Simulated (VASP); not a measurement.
Computed with revPBE GGA, VASP's PBE PAW potentials (set 64) (plane waves; VASP). For the first row: Settings: 520 eV cut-off, 15×15×8 Γ-centred mesh, first-order Methfessel-Paxton smearing of 0.10 eV, potentials Zn.

| system | energy (eV/atom) |
|---|---|
| Zn (hcp) | -0.8136 |
| Zn atom | -0.0209 |

The atom is in a large box without symmetry, in its closed-shell ground state (zero spin); no zero-point energy is added.

Does revPBE bind hcp Zn too weakly or too strongly, compared with the measured cohesive energy?

The references average (2×(-0.0209))/2 = -0.0209 eV, so the cohesive energy is -0.0209 − (-0.8136) = 0.793 eV/atom. That is much too weak. Measured: 1.380 eV/atom at 0 K (as given by Subrata Jana et al., The Journal of Chemical Physics (2018), arXiv:1807.00350; finite-temperature (and zero-point) corrections as in the cited sets).

The compound is Zn in the hcp structure.
